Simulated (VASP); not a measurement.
# YB6 (Pm-3m) in VASP: further runs, part 3 of 3

VASP 6.6.1. Earlier steps stand in the parts before.

## Step 5: Single point, PBEsol (volume scaled by 0.97, then relaxed in part)

Contents of INCAR:

```
SYSTEM = YB6
ALGO = Normal
EDIFF = 1E-6
ENCUT = 520
GGA = PS
ISIF = 2
ISMEAR = 0
LASPH = .True.
LCHARG = .False.
LREAL = .False.
LWAVE = .False.
NBANDS = 24
NELM = 60
PREC = Accurate
SIGMA = 0.1
```

Contents of KPOINTS:

```
k-points
0
Gamma
  10 10 10
  0 0 0
```

Contents of POSCAR:

```
YB6
1.0
    4.0342747737      0.0000000000      0.0000000000
    0.0000000000      4.0342747737      0.0000000000
    0.0000000000      0.0000000000      4.0342747737
Y B
1 6
Direct
    0.0000000000      0.0000000000      0.0000000000
    0.1984455455      0.5000000000      0.5000000000
    0.5000000000      0.1984455455      0.5000000000
    0.8015544545      0.5000000000      0.5000000000
    0.5000000000      0.8015544545      0.5000000000
    0.5000000000      0.5000000000      0.1984455455
    0.5000000000      0.5000000000      0.8015544545
```

Potentials or basis: VASP PAW PBE potentials, release 64 (Y_sv, B).

Command:

```console
$ cat potpaw_PBE.64/Y_sv/POTCAR potpaw_PBE.64/B/POTCAR > POTCAR
$ mpirun -np 1 vasp_std > vasp.out
```

OUTCAR:

```text
SYSTEM = YB6
   EDIFF = 1E-6
   ENCUT = 520
   GGA = PS
   ISIF = 2
   ISMEAR = 0
   LASPH = .True.
   LREAL = .False.
   NELM = 60
   PREC = Accurate

 ion  position               nearest neighbor table
   1  0.000  0.000  0.000-   2 2.96   3 2.96   4 2.96   5 2.96   6 2.96   7 2.96   2 2.96   3 2.96
                             4 2.96   5 2.96   2 2.96   4 2.96   6 2.96   7 2.96   2 2.96   4 2.96
   2  0.198  0.500  0.500-   4 1.60   3 1.72   5 1.72   6 1.72   7 1.72   1 2.96   1 2.96   1 2.96
                             1 2.96
   3  0.500  0.198  0.500-   5 1.60   4 1.72   2 1.72   6 1.72   7 1.72   1 2.96   1 2.96   1 2.96
                             1 2.96
   4  0.802  0.500  0.500-   2 1.60   3 1.72   5 1.72   6 1.72   7 1.72   1 2.96   1 2.96   1 2.96
                             1 2.96
   5  0.500  0.802  0.500-   3 1.60   2 1.72   4 1.72   6 1.72   7 1.72   1 2.96   1 2.96   1 2.96
                             1 2.96
   6  0.500  0.500  0.198-   7 1.60   3 1.72   4 1.72   5 1.72   2 1.72   1 2.96   1 2.96   1 2.96
                             1 2.96
   7  0.500  0.500  0.802-   6 1.60   3 1.72   4 1.72   5 1.72   2 1.72   1 2.96   1 2.96   1 2.96
                             1 2.96

  LATTYP: Found a simple cubic cell.
 ALAT       =     4.0342747737

  Lattice vectors:

[... 190 lines left out ...]
 val. band max:        6.7590474877   @ k =   0.2000   0.2000   0.0000
 cond. band min:       6.7764135774   @ k =   0.4000   0.3000   0.1000
 fundamental gap:      0.0173660897
 Fermi energy:         6.7676799403

 k-point     1 :       0.0000    0.0000    0.0000
  band No.  band energies     occupation
      1     -37.1509      2.00000
      2     -17.1165      2.00000
      3     -17.1165      2.00000
      4     -17.1165      2.00000
      5      -9.5616      2.00000
      6      -2.0422      2.00000
[... 637 lines left out ...]
     23      11.9918      0.00000
     24      13.6795      0.00000

 [... further k-points ...]
[... 5 lines left out ...]
  --------------------------------------------------------------------------------------
  -------------------------------------------------------------------------------------
  Total        2.4435980      2.4435980      2.4435980      0.0000000     -0.0000000      0.0000000
  in kB       59.6271322     59.6271322     59.6271322      0.0000000     -0.0000000      0.0000000
  external PRESSURE =      59.6271322 kB  Pullay stress =       0.0000000 kB

 VOLUME and BASIS-vectors are now :
 -----------------------------------------------------------------------------
  energy-cutoff  :      520.00
  volume of cell :       65.66
      direct lattice vectors                 reciprocal lattice vectors
     4.034274774  0.000000000  0.000000000     0.247876026  0.000000000  0.000000000
     0.000000000  4.034274774  0.000000000     0.000000000  0.247876026  0.000000000
     0.000000000  0.000000000  4.034274774     0.000000000  0.000000000  0.247876026

 POSITION                                       TOTAL-FORCE (eV/Angst)
 -----------------------------------------------------------------------------------
      0.00000      0.00000      0.00000         0.000000     -0.000000      0.000000
      0.80058      2.01714      2.01714        -0.036510     -0.000000     -0.000000
      2.01714      0.80058      2.01714         0.000000     -0.036510     -0.000000
      3.23369      2.01714      2.01714         0.036510     -0.000000      0.000000
      2.01714      3.23369      2.01714         0.000000      0.036510     -0.000000
      2.01714      2.01714      0.80058         0.000000     -0.000000     -0.036510
      2.01714      2.01714      3.23369         0.000000     -0.000000      0.036510
 -----------------------------------------------------------------------------------
    total drift:                                0.000000     -0.000000     -0.000000

  FREE ENERGIE OF THE ION-ELECTRON SYSTEM (eV)
  ---------------------------------------------------
  free  energy   TOTEN  =       -51.8187742418 eV

  energy  without entropy=      -51.8137817776  energy(sigma->0) =      -51.81627801
```

OSZICAR:

```text
N       E                     dE             d eps       ncg     rms          rms(c)
DAV:   1     0.815997349545E+02    0.81600E+02   -0.13892E+04  2688   0.113E+03
DAV:   2    -0.553468538714E+02   -0.13695E+03   -0.13109E+03  3520   0.248E+02
DAV:   3    -0.605563654561E+02   -0.52095E+01   -0.51651E+01  4064   0.398E+01
DAV:   4    -0.606477348179E+02   -0.91369E-01   -0.91263E-01  3624   0.471E+00
DAV:   5    -0.606497292056E+02   -0.19944E-02   -0.19942E-02  3880   0.584E-01    0.163E+01
DAV:   6    -0.527317326173E+02    0.79180E+01   -0.84499E+00  3184   0.196E+01    0.140E+01
DAV:   7    -0.518469919436E+02    0.88474E+00   -0.46670E+00  3408   0.105E+01    0.125E+01
DAV:   8    -0.522686902814E+02   -0.42170E+00   -0.25784E+00  2976   0.834E+00    0.434E+00
DAV:   9    -0.518190593975E+02    0.44963E+00   -0.12119E+00  2824   0.591E+00    0.505E-01
DAV:  10    -0.518206031961E+02   -0.15438E-02   -0.76218E-02  3376   0.144E+00    0.150E+00
DAV:  11    -0.518197141226E+02    0.88907E-03   -0.21723E-03  3200   0.263E-01    0.780E-01
DAV:  12    -0.518187819701E+02    0.93215E-03   -0.31697E-03  3136   0.286E-01    0.153E-01
DAV:  13    -0.518187747538E+02    0.72163E-05   -0.28199E-04  3208   0.891E-02    0.686E-02
DAV:  14    -0.518187742418E+02    0.51199E-06   -0.32474E-06  3472   0.106E-02
   1 F= -.51818774E+02 E0= -.51816278E+02  d E =-.499246E-02
```

stdout:

```text
POSCAR found type information on POSCAR Y B
 POSCAR found :  2 types and       7 ions
 scaLAPACK will be used
 -----------------------------------------------------------------------------
|                                                                             |
|                                                                             |
|     You enforced a specific xc type in the INCAR file but a different       |
|     I HOPE YOU KNOW WHAT YOU ARE DOING!                                     |
|                                                                             |
 -----------------------------------------------------------------------------

 LDA part: xc-table for (Slater+PW92), standard interpolation
 POSCAR, INCAR and KPOINTS ok, starting setup
 FFT: planning ... GRIDC
 FFT: planning ... GRID_SOFT
 FFT: planning ... GRID
 WAVECAR not read
 entering main loop
```

It took 34 s on 1 thread of Intel Xeon 6975P-C (Granite Rapids), shared host; peak memory 0.23 GiB.

Results:

- Free energy: -51.8188 eV
- Pressure: 6.0 GPa
- Largest force: 0.037 eV/Å

Forces on the atoms (eV/Å):
```
Y    0.000  0.000  0.000
B   -0.037  0.000  0.000
B    0.000 -0.037  0.000
B    0.037  0.000  0.000
B    0.000  0.037  0.000
B    0.000  0.000 -0.037
B    0.000  0.000  0.037
```

Caveat: the PAW data sets were made with another functional, which shifts forces and pressure a little.

## Step 6: Overview

| cell | gap on the mesh (eV) | pressure (GPa) | largest force (eV/Å) |
| --- | --- | --- | --- |
| a = 3.905 Å, 7 atoms | none | 28.8 | 0.05 |
| a = 3.949 Å, 7 atoms | none | 20.1 | 0.05 |
| a = 3.992 Å, 7 atoms | none | 12.5 | 0.04 |
| a = 4.034 Å, 7 atoms | none | 6.0 | 0.04 |

Alike in all rows: task single point; level PBEsol; potentials or basis VASP PAW PBE potentials, release 64 (Y_sv, B); no spin polarisation; k mesh 10 × 10 × 10; cutoff (eV) 520; smearing gaussian 0.1 eV.

Caveats: the PAW data sets were made with another functional, which shifts forces and pressure a little.

Total energies depend on the potentials used, so only differences within one code and one set of settings carry meaning.
